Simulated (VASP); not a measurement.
Runs of VASP 6.6.1 on DyCuTe2. The structure is trigonal, space group P3m1 (No. 156). Conventional cell: a = 4.340 Å, b = 4.340 Å, c = 6.885 Å, α = 90.00°, β = 90.00°, γ = 120.00°. Cu (site symmetry 3m) has 4 Te at 2.59 to 2.62 Å as nearest neighbours. Dy (site symmetry 3m) is surrounded by 6 Te at 3.02 to 3.14 Å. Te (site symmetry 3m) is surrounded by 1 Cu at 2.62 Å. Around Te (site symmetry 3m) lie 3 Cu at 2.59 Å. The cell comes from a database or a generator and needn't be the stable form of this composition.

```tsv
spin	U	fixed moment (μB)	gap on the mesh (eV)	pressure (GPa)	moment (μB)	largest force (eV/Å)
collinear, ferromagnetic start	Cu d U = 6 eV, Dy f U = 6 eV	-	none	-2.2	(a)	0.42
collinear, antiferromagnetic start	Cu d U = 6 eV, Dy f U = 6 eV	-	0.23	-3.3	5.00	0.13
collinear, ferromagnetic start	Cu d U = 4 eV, Dy f U = 4 eV	3	-	-1.5	3.00	0.72
collinear, ferrimagnetic start	Cu d U = 4 eV, Dy f U = 4 eV	-	none	-2.4	4.66	0.35
collinear, antiferromagnetic start	Cu d U = 4 eV, Dy f U = 4 eV	-	none	-3.3	4.92	0.07
collinear, random start	Cu d U = 4 eV, Dy f U = 4 eV	-	none	-3.1	4.92	(b)
```

Alike in all rows: task single point; level LDA+U; potentials or basis VASP PAW PBE potentials, release 64 (Cu, Dy, Te); cell as given; k mesh 5 × 5 × 3; cutoff (eV) 520; smearing gaussian 0.05 eV.

Fill in the values left out.

(a) 4.63; (b) 0.06.

Caveats: the magnetic or orbital state may not be the lowest; the PAW data sets were made with another functional, which shifts forces and pressure a little; spin-orbit coupling is left out, which moves the levels of the heavy elements; a cell with one magnetic atom can't hold antiferromagnetic order, which such compounds often take; an odd mesh through Γ misses points on the zone boundary, where band edges often lie (some runs); the moment is held away from its start (some runs); the total moment is fixed, so each spin has its own Fermi level (some runs).

A k mesh can miss the band edges, and the runs leave out spin-orbit coupling on Dy, Te.

A gap of «none» marks a metal or a gap under the smearing width.

Timing: 6 timed runs behind this (LDA+U single point; inputs of 4 atoms) needed 3.1 to 5.7 min of wall time each (median 4.2 min), on one MPI rank of Intel Xeon Platinum 8488C (Sapphire Rapids). Launch command: `mpirun -np 1 vasp_std > vasp.out`. The hosts were shared with other jobs, which can slow a run.
